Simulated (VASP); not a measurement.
# CsCdCl3 (P4/mmm) in VASP: further runs

The runs below take CsCdCl3 through single point, with r2SCAN.

All numbers are computed with VASP 6.6.1; they aren't measurements. Logs are shortened: lines on timing, memory, paths and dates and some standing lists are left out, and cuts for length are marked.

## 1. The cell of the first run

Symmetry: P4/mmm, No. 123, tetragonal system. The conventional cell has a = 5.044 Å, b = 5.044 Å, c = 5.200 Å, α = 90.00°, β = 90.00°, γ = 90.00°. Within 4.7 Å of Cs (site symmetry 4/mmm) lie 12 Cl at 3.57 to 3.62 Å and 8 Cd at 4.41 Å. Within 3.3 Å of Cd (site symmetry 4/mmm) lie 6 Cl at 2.52 to 2.60 Å. Within 3.3 Å of Cl (site symmetry mmm) lie 2 Cd at 2.52 Å. Within 3.4 Å of Cl (site symmetry 4/mmm) lie 2 Cd at 2.60 Å.

## 2. Single point, r2SCAN (strain -0.030 along x and y, +0.000 along z)

Input file POSCAR:

```
CsCdCl3
1.0
    5.0440000000      0.0000000000      0.0000000000
    0.0000000000      5.0440000000      0.0000000000
    0.0000000000      0.0000000000      5.2000000000
Cs Cd Cl
1 1 3
Direct
    0.0000000000      0.0000000000      0.0000000000
    0.5000000000      0.5000000000      0.5000000000
    0.0000000000      0.5000000000      0.5000000000
    0.5000000000      0.0000000000      0.5000000000
    0.5000000000      0.5000000000      0.0000000000
```

Input file INCAR.step1:

```
SYSTEM = CsCdCl3
  ALGO = Normal
  EDIFF = 1E-5
  ENCUT = 550
  GGA = PE
  GGA_COMPAT = .FALSE.
  ISMEAR = 0
  LASPH = .TRUE.
  LCHARG = .FALSE.
  LREAL = .FALSE.
  LWAVE = .TRUE.
  NBANDS = 29
  NELM = 120
  PREC = Accurate
  SIGMA = 0.05
```

Input file INCAR.step2:

```
SYSTEM = CsCdCl3
  ALGO = Normal
  EDIFF = 1E-6
  ENCUT = 550
  GGA_COMPAT = .FALSE.
  ISIF = 2
  ISMEAR = 0
  ISTART = 1
  LASPH = .TRUE.
  LCHARG = .FALSE.
  LMIXTAU = .TRUE.
  LREAL = .FALSE.
  LWAVE = .FALSE.
  METAGGA = R2SCAN
  NBANDS = 29
  NELM = 120
  PREC = Accurate
  SIGMA = 0.05
```

Input file KPOINTS:

```
k-points
0
G
  6 6 6
  0 0 0
```

Potentials or basis: VASP PAW PBE potentials, release 64 (Cs_sv, Cd, Cl).

On the command line:

```sh
cat potpaw_PBE.64/Cs_sv/POTCAR potpaw_PBE.64/Cd/POTCAR potpaw_PBE.64/Cl/POTCAR > POTCAR
cp INCAR.step1 INCAR
mpirun -np 1 vasp_std > vasp.out
cp INCAR.step2 INCAR
mpirun -np 1 vasp_std > vasp.out
```

OUTCAR:

```text
SYSTEM = CsCdCl3
   EDIFF = 1E-6
   ENCUT = 550
   ISIF = 2
   ISMEAR = 0
   ISTART = 1
   LASPH = .TRUE.
   LREAL = .FALSE.
   METAGGA = R2SCAN
   NELM = 120
   PREC = Accurate

 ion  position               nearest neighbor table
   1  0.000  0.000  0.000-
   2  0.500  0.500  0.500-   3 2.52   4 2.52   4 2.52   3 2.52   5 2.60   5 2.60
   3  0.000  0.500  0.500-   2 2.52   2 2.52
   4  0.500  0.000  0.500-   2 2.52   2 2.52
   5  0.500  0.500  0.000-   2 2.60   2 2.60

  LATTYP: Found a simple tetragonal cell.
 ALAT       =     5.0440000000
 C/A-ratio  =     1.0309278351

  Lattice vectors:

 A1 = (   5.0440000000,   0.0000000000,   0.0000000000)
 A2 = (   0.0000000000,   5.0440000000,   0.0000000000)
 A3 = (   0.0000000000,   0.0000000000,   5.2000000000)

Analysis of symmetry for initial positions (statically):
=====================================================================
 Subroutine PRICEL returns:
 Original cell was already a primitive cell.

 Routine SETGRP: Setting up the symmetry group for a
 simple tetragonal supercell.

 Subroutine GETGRP returns: Found 16 space group operations
 (whereof 16 operations were pure point group operations)
 out of a pool of 16 trial point group operations.

The static configuration has the point symmetry D_4h.

Analysis of symmetry for dynamics (positions and initial velocities):
=====================================================================
 Subroutine PRICEL returns:
 Original cell was already a primitive cell.

 Routine SETGRP: Setting up the symmetry group for a
 simple tetragonal supercell.

 Subroutine GETGRP returns: Found 16 space group operations
 (whereof 16 operations were pure point group operations)
 out of a pool of 16 trial point group operations.

The dynamic configuration has the point symmetry D_4h.

 Subroutine INISYM returns: Found 16 space group operations
 (whereof 16 operations are pure point group operations),
 and found     1 'primitive' translations

----------------------------------------------------------------------------------------

                                     Primitive cell

  volume of cell :     132.2981

  direct lattice vectors                    reciprocal lattice vectors
     5.044000000  0.000000000  0.000000000     0.198255353  0.000000000  0.000000000
     0.000000000  5.044000000  0.000000000     0.000000000  0.198255353  0.000000000
     0.000000000  0.000000000  5.200000000     0.000000000  0.000000000  0.192307692

  length of vectors
     5.044000000  5.044000000  5.200000000     0.198255353  0.198255353  0.192307692

  position of ions in fractional coordinates (direct lattice)
     0.000000000  0.000000000  0.000000000
     0.500000000  0.500000000  0.500000000
     0.000000000  0.500000000  0.500000000
     0.500000000  0.000000000  0.500000000
     0.500000000  0.500000000  0.000000000

  ion indices of the primitive-cell ions
   primitive index   ion index
                 1           1
                 2           2
                 3           3
                 4           4
                 5           5

----------------------------------------------------------------------------------------

 KPOINTS: k-points

Automatic generation of k-mesh.
 Grid dimensions read from file:
 generate k-points for:    6    6    6

 Generating k-lattice:

  Cartesian coordinates                     Fractional coordinates (reciprocal lattice)
     0.033042559  0.000000000  0.000000000     0.166666667  0.000000000  0.000000000
     0.000000000  0.033042559  0.000000000     0.000000000  0.166666667  0.000000000
     0.000000000  0.000000000  0.032051282     0.000000000  0.000000000  0.166666667

  Length of vectors
     0.033042559  0.033042559  0.032051282

  Shift w.r.t. Gamma in fractional coordinates (k-lattice)
     0.000000000  0.000000000  0.000000000

 Subroutine IBZKPT returns following result:
 ===========================================

 Found     40 irreducible k-points:

 Following reciprocal coordinates:
            Coordinates               Weight
  0.000000  0.000000  0.000000      1.000000
  0.166667  0.000000  0.000000      4.000000
  0.333333  0.000000  0.000000      4.000000
  0.500000  0.000000  0.000000      2.000000
  0.166667  0.166667  0.000000      4.000000
  0.333333  0.166667  0.000000      8.000000
[... 16 lines left out ...]
  0.333333  0.000000  0.333333      8.000000
  0.500000  0.000000  0.333333      4.000000
 [... further k-points ...]
   k-points           NKPTS =     40   k-points in BZ     NKDIM =     40   number of bands    NBANDS=     29
   number of dos      NEDOS =    301   number of ions     NIONS =      5
   total plane-waves  NPLWV =  64000
   dimension x,y,z NGX =    40 NGY =   40 NGZ =   40
   dimension x,y,z NGXF=    80 NGYF=   80 NGZF=   80
   ions per type =               1   1   3
   NGX,Y,Z   is equivalent  to a cutoff of  13.18, 13.18, 12.79 a.u.
[... 33 lines left out ...]
  Fermi-wavevector in a.u.,A,eV,Ry     =   1.116795  2.110436 16.969606  1.247231
  Thomas-Fermi vector in A             =   2.253412
   LORBIT       =      0    0 simple, 1 ext, 2 COOP (PROOUT), +10 PAW based schemes
   METAGGA = R2SCAN    functional components
   LHFCALC =     F    Hartree Fock is set to
   AEXX    =    0.0000 exact exchange contribution
   IVDW    =     0    specifies the selected vdW correction
   LEPSILON=     F    determine dielectric tensor
   LRPA    =     F    only Hartree local field effects (RPA)
 non-spin polarized calculation
 Gauss-broadening in eV      SIGMA  =   0.05
  energy-cutoff  :      550.00
  volume of cell :      132.30
 maximum number of plane-waves:      3920
 NGX is ok and might be reduce to    40
   NGX = 19   NGY = 19   NGZ = 19

 number of electron      42.0000002 magnetization

 Free energy of the ion-electron system (eV)
  ---------------------------------------------------
  ext. energy  EPLUGINS =         0.00000000
  ---------------------------------------------------
  free energy    TOTEN  =       -71.91008681 eV

  energy without entropy =      -71.91008681  energy(sigma->0) =      -71.91008681

 E-fermi :   0.6715     XC(G=0):  -9.4834

 val. band max:        0.3735500263   @ k =   0.5000   0.5000   0.5000
 cond. band min:       2.9146110866   @ k =   0.0000   0.0000   0.0000
 fundamental gap:      2.5410610602
 Fermi energy:         0.6715005668

 k-point     1 :       0.0000    0.0000    0.0000
  band No.  band energies     occupation
      1     -19.2842      2.00000
      2     -14.3137      2.00000
      3     -13.7457      2.00000
      4     -13.5952      2.00000
      5      -6.4860      2.00000
      6      -6.4718      2.00000
[... 21 lines left out ...]
     28       8.2137      0.00000
     29      12.0978      0.00000

 k-point     2 :       0.1667    0.0000    0.0000
  band No.  band energies     occupation
      1     -19.2800      2.00000
      2     -14.2713      2.00000
      3     -13.7549      2.00000
      4     -13.6010      2.00000
      5      -6.5114      2.00000
      6      -6.4996      2.00000
[... 21 lines left out ...]
     28       8.5401      0.00000
     29      11.7093      0.00000

 k-point     3 :       0.3333    0.0000    0.0000
  band No.  band energies     occupation
      1     -19.2715      2.00000
      2     -14.1796      2.00000
      3     -13.7797      2.00000
      4     -13.6101      2.00000
      5      -6.9350      2.00000
      6      -6.5570      2.00000
[... 21 lines left out ...]
     28       9.3746      0.00000
     29      10.7919      0.00000

 k-point     4 :       0.5000    0.0000    0.0000
  band No.  band energies     occupation
      1     -19.2673      2.00000
      2     -14.1287      2.00000
      3     -13.7966      2.00000
      4     -13.6137      2.00000
      5      -7.1509      2.00000
      6      -6.5778      2.00000
[... 597 lines left out ...]
     28       9.4044      0.00000
     29      10.3585      0.00000

 k-point    23 :       0.3333    0.0000    0.3333
  band No.  band energies     occupation
      1     -19.2638      2.00000
      2     -14.0956      2.00000
      3     -13.7808      2.00000
      4     -13.6182      2.00000
      5      -7.0168      2.00000
      6      -6.5916      2.00000
[... 21 lines left out ...]
     28       9.6067      0.00000
     29       9.7196      0.00000

 k-point    24 :       0.5000    0.0000    0.3333
  band No.  band energies     occupation
      1     -19.2603      2.00000
      2     -14.0236      2.00000
      3     -13.8107      2.00000
      4     -13.6221      2.00000
      5      -7.1869      2.00000
      6      -6.6230      2.00000
[... 21 lines left out ...]
     28       9.5901      0.00000
     29      10.1012      0.00000

 [... further k-points ...]

------------------------ aborting loop because EDIFF is reached ----------------------------------------

  FORCE on cell =-STRESS in cart. coord.  units (eV):
  Direction    XX          YY          ZZ          XY          YZ          ZX
  --------------------------------------------------------------------------------------
  -------------------------------------------------------------------------------------
  Total        4.2895022      4.2895022      2.6261289      0.0000000      0.0000000      0.0000000
  in kB       51.9474199     51.9474199     31.8033684      0.0000000      0.0000000      0.0000000
  external PRESSURE =      45.2327361 kB  Pullay stress =       0.0000000 kB

 VOLUME and BASIS-vectors are now :
 -----------------------------------------------------------------------------
  energy-cutoff  :      550.00
  volume of cell :      132.30
      direct lattice vectors                 reciprocal lattice vectors
     5.044000000  0.000000000  0.000000000     0.198255353  0.000000000  0.000000000
     0.000000000  5.044000000  0.000000000     0.000000000  0.198255353  0.000000000
     0.000000000  0.000000000  5.200000000     0.000000000  0.000000000  0.192307692

 POSITION                                       TOTAL-FORCE (eV/Angst)
 -----------------------------------------------------------------------------------
      0.00000      0.00000      0.00000         0.000000      0.000000      0.000000
      2.52200      2.52200      2.60000         0.000000      0.000000      0.000000
      0.00000      2.52200      2.60000         0.000000      0.000000      0.000000
      2.52200      0.00000      2.60000         0.000000      0.000000      0.000000
      2.52200      2.52200      0.00000         0.000000      0.000000      0.000000
 -----------------------------------------------------------------------------------
    total drift:                                0.000000      0.000000     -0.000000

  FREE ENERGIE OF THE ION-ELECTRON SYSTEM (eV)
  ---------------------------------------------------
  free  energy   TOTEN  =       -71.9100868136 eV

  energy  without entropy=      -71.9100868136  energy(sigma->0) =      -71.91008681
```

Run time: 21 min. Hardware: 1 thread of AMD EPYC 7R13, shared host; peak memory 0.33 GiB.

Results:

```
Free energy            : -71.9101 eV
Pressure               : 4.5 GPa
Band gap on the k mesh : 2.54 eV (least direct gap 3.40 eV)
```

Caveat: the cell differs from its parent crystal (strain -0.030 along x and y, +0.000 along z); the cell stands under pressure; the PAW data sets were made with another functional, which shifts forces and pressure a little; spin-orbit coupling is left out, which moves the levels of the heavy elements.

## 3. Single point, r2SCAN (strain -0.015 along x and y, -0.030 along z)

POSCAR: that of step 2 with these lines changed.

```diff
@@ -2,5 +2,5 @@
 1.0
-    5.0440000000      0.0000000000      0.0000000000
-    0.0000000000      5.0440000000      0.0000000000
-    0.0000000000      0.0000000000      5.2000000000
+    5.1220000000      0.0000000000      0.0000000000
+    0.0000000000      5.1220000000      0.0000000000
+    0.0000000000      0.0000000000      5.0440000000
 Cs Cd Cl
```

Input file INCAR.step1:

```
SYSTEM = CsCdCl3
PREC     = Accurate       ! precision mode
ENCUT    = 550            ! plane-wave cutoff, eV
ISMEAR   = 0              ! smearing method
SIGMA    = 0.05           ! smearing width, eV
LREAL    = .FALSE.        ! projectors in reciprocal space
LASPH    = .TRUE.         ! aspherical terms in the spheres
NELM     = 120            ! most SCF steps
NBANDS   = 29             ! bands
GGA      = PE             ! functional
ALGO     = Normal         ! electronic algorithm
EDIFF    = 1E-5           ! SCF threshold, eV
LWAVE    = .TRUE.         ! write WAVECAR
LCHARG   = .FALSE.        ! write CHGCAR
GGA_COMPAT= .FALSE.
```

Input file INCAR.step2:

```
SYSTEM = CsCdCl3
PREC     = Accurate       ! precision mode
ENCUT    = 550            ! plane-wave cutoff, eV
EDIFF    = 1E-6           ! SCF threshold, eV
ISMEAR   = 0              ! smearing method
SIGMA    = 0.05           ! smearing width, eV
LREAL    = .FALSE.        ! projectors in reciprocal space
LASPH    = .TRUE.         ! aspherical terms in the spheres
NELM     = 120            ! most SCF steps
ALGO     = Normal         ! electronic algorithm
ISIF     = 2              ! what is computed and relaxed
LWAVE    = .FALSE.        ! write WAVECAR
LCHARG   = .FALSE.        ! write CHGCAR
METAGGA  = R2SCAN         ! meta-GGA
LMIXTAU  = .TRUE.       
NBANDS   = 29             ! bands
ISTART   = 1            
GGA_COMPAT= .FALSE.
```

Input file KPOINTS:

```
Automatic mesh
0
G
  6 6 6
  0 0 0
```

Potentials or basis: VASP PAW PBE potentials, release 64 (Cs_sv, Cd, Cl).

On the command line:

```sh
cat potpaw_PBE.64/Cs_sv/POTCAR potpaw_PBE.64/Cd/POTCAR potpaw_PBE.64/Cl/POTCAR > POTCAR
cp INCAR.step1 INCAR
mpirun -np 1 vasp_std > vasp.out
cp INCAR.step2 INCAR
mpirun -np 1 vasp_std > vasp.out
```

Wall time 18 min (1 thread of AMD EPYC 7R13, shared host); peak memory 0.33 GiB.

It converged, with:

| Property | Result |
| --- | --- |
| Free energy | -71.9235 eV |
| Pressure | 4.5 GPa |
| Band gap on the k mesh | 2.58 eV (least direct gap 3.40 eV) |

Stress tensor (GPa, compression positive):
```
4.11 0.00 0.00
0.00 4.11 0.00
0.00 0.00 5.15
```

Levels at points of the mesh, in eV from the valence-band top:
```tsv
k point	band 17	band 18	band 19	band 20	band 21	band 22	band 23	band 24	band 25	band 26
(0.00, 0.00, 0.00)	-1.25	-1.21	-0.82	-0.82	-0.82	2.58	6.40	6.46	6.64	7.72
(0.50, 0.00, 0.00)	-1.47	-1.18	-1.17	-1.15	-1.14	5.28	7.81	7.84	8.41	8.90
(0.50, 0.50, 0.00)	-1.41	-1.41	-1.41	-0.56	-0.09	7.24	8.09	8.09	8.44	8.70
(0.00, 0.00, 0.50)	-1.47	-1.23	-1.23	-1.14	-1.14	5.45	7.88	7.96	8.37	8.97
(0.50, 0.00, 0.50)	-1.43	-1.32	-1.31	-0.54	-0.03	7.38	8.04	8.21	8.48	8.81
(0.50, 0.50, 0.50)	-0.54	-0.52	-0.52	-0.08	0.00	6.50	6.50	6.59	8.31	9.32
```

Caveat: the cell differs from its parent crystal (strain -0.015 along x and y, -0.030 along z); the cell stands under pressure; the PAW data sets were made with another functional, which shifts forces and pressure a little; spin-orbit coupling is left out, which moves the levels of the heavy elements. A k mesh can miss the band edges.

## 4. Single point, r2SCAN (strain -0.030 along x and y, +0.015 along z)

POSCAR: that of step 3 with these lines changed.

```diff
@@ -2,5 +2,5 @@
 1.0
-    5.1220000000      0.0000000000      0.0000000000
-    0.0000000000      5.1220000000      0.0000000000
-    0.0000000000      0.0000000000      5.0440000000
+    5.0440000000      0.0000000000      0.0000000000
+    0.0000000000      5.0440000000      0.0000000000
+    0.0000000000      0.0000000000      5.2780000000
 Cs Cd Cl
```

Input file INCAR.step1:

```
SYSTEM = CsCdCl3
ALGO = Normal ; EDIFF = 1E-5
ENCUT = 550 ; GGA = PE
GGA_COMPAT = .FALSE. ; ISMEAR = 0
LASPH = .TRUE. ; LCHARG = .FALSE.
LREAL = .FALSE. ; LWAVE = .TRUE.
NBANDS = 29 ; NELM = 120
PREC = Accurate ; SIGMA = 0.05
```

Input file INCAR.step2:

```
SYSTEM = CsCdCl3
ALGO = Normal ; EDIFF = 1E-6
ENCUT = 550 ; GGA_COMPAT = .FALSE.
ISIF = 2 ; ISMEAR = 0
ISTART = 1 ; LASPH = .TRUE.
LCHARG = .FALSE. ; LMIXTAU = .TRUE.
LREAL = .FALSE. ; LWAVE = .FALSE.
METAGGA = R2SCAN ; NBANDS = 29
NELM = 120 ; PREC = Accurate
SIGMA = 0.05
```

Input file KPOINTS:

```
k-points
0
G
  6 6 6
  0 0 0
```

On the command line:

```sh
cat potpaw_PBE.64/Cs_sv/POTCAR potpaw_PBE.64/Cd/POTCAR potpaw_PBE.64/Cl/POTCAR > POTCAR
cp INCAR.step1 INCAR
mpirun -np 1 vasp_std > vasp.out
cp INCAR.step2 INCAR
mpirun -np 1 vasp_std > vasp.out
```

It took 22 min on 1 thread of AMD EPYC 7R13, shared host; peak memory 0.33 GiB.

Results (log left out):

```yaml
Free_energy: -71.9422 eV
Pressure: 3.8 GPa
Band_gap_on_the_k_mesh: 2.49 eV (least direct gap 3.34 eV)
```

Stress tensor (GPa, compression positive):
```
4.72 0.00 0.00
0.00 4.72 0.00
0.00 0.00 1.94
```

Levels at points of the mesh, in eV from the valence-band top:
```csv
k point,band 18,band 19,band 20,band 21,band 22,band 23,band 24,band 25
"(0.00, 0.00, 0.00)",-1.22,-0.85,-0.85,-0.85,2.49,6.32,6.51,6.56
"(0.50, 0.00, 0.00)",-1.28,-1.27,-1.16,-1.15,5.37,7.81,7.96,8.33
"(0.50, 0.50, 0.00)",-1.20,-1.20,-0.54,-0.01,7.41,8.09,8.09,8.49
"(0.00, 0.00, 0.50)",-1.17,-1.17,-1.11,-1.11,4.86,7.56,7.69,8.44
"(0.50, 0.00, 0.50)",-1.45,-1.38,-0.61,-0.20,7.06,7.75,8.24,8.35
"(0.50, 0.50, 0.50)",-0.57,-0.53,-0.24,0.00,6.29,6.54,6.54,8.20
```

Caveat: the cell differs from its parent crystal (strain -0.030 along x and y, +0.015 along z); the cell stands under pressure; the PAW data sets were made with another functional, which shifts forces and pressure a little; spin-orbit coupling is left out, which moves the levels of the heavy elements.

## 5. Overview

| cell | gap on the mesh (eV) | pressure (GPa) |
| --- | --- | --- |
| a = 5.044, b = 5.044, c = 5.200 Å, 5 atoms | 2.54 | 4.5 |
| a = 5.122, b = 5.122, c = 5.044 Å, 5 atoms | 2.58 | 4.5 |
| a = 5.044, b = 5.044, c = 5.278 Å, 5 atoms | 2.49 | 3.8 |

Alike in all rows: task single point; level r2SCAN; potentials or basis VASP PAW PBE potentials, release 64 (Cs_sv, Cd, Cl); no spin polarisation; k mesh 6 × 6 × 6; cutoff (eV) 550; smearing gaussian 0.05 eV.

Caveats: the cell stands under pressure; the PAW data sets were made with another functional, which shifts forces and pressure a little; spin-orbit coupling is left out, which moves the levels of the heavy elements.

Total energies depend on the potentials used, so only differences within one code and one set of settings carry meaning.
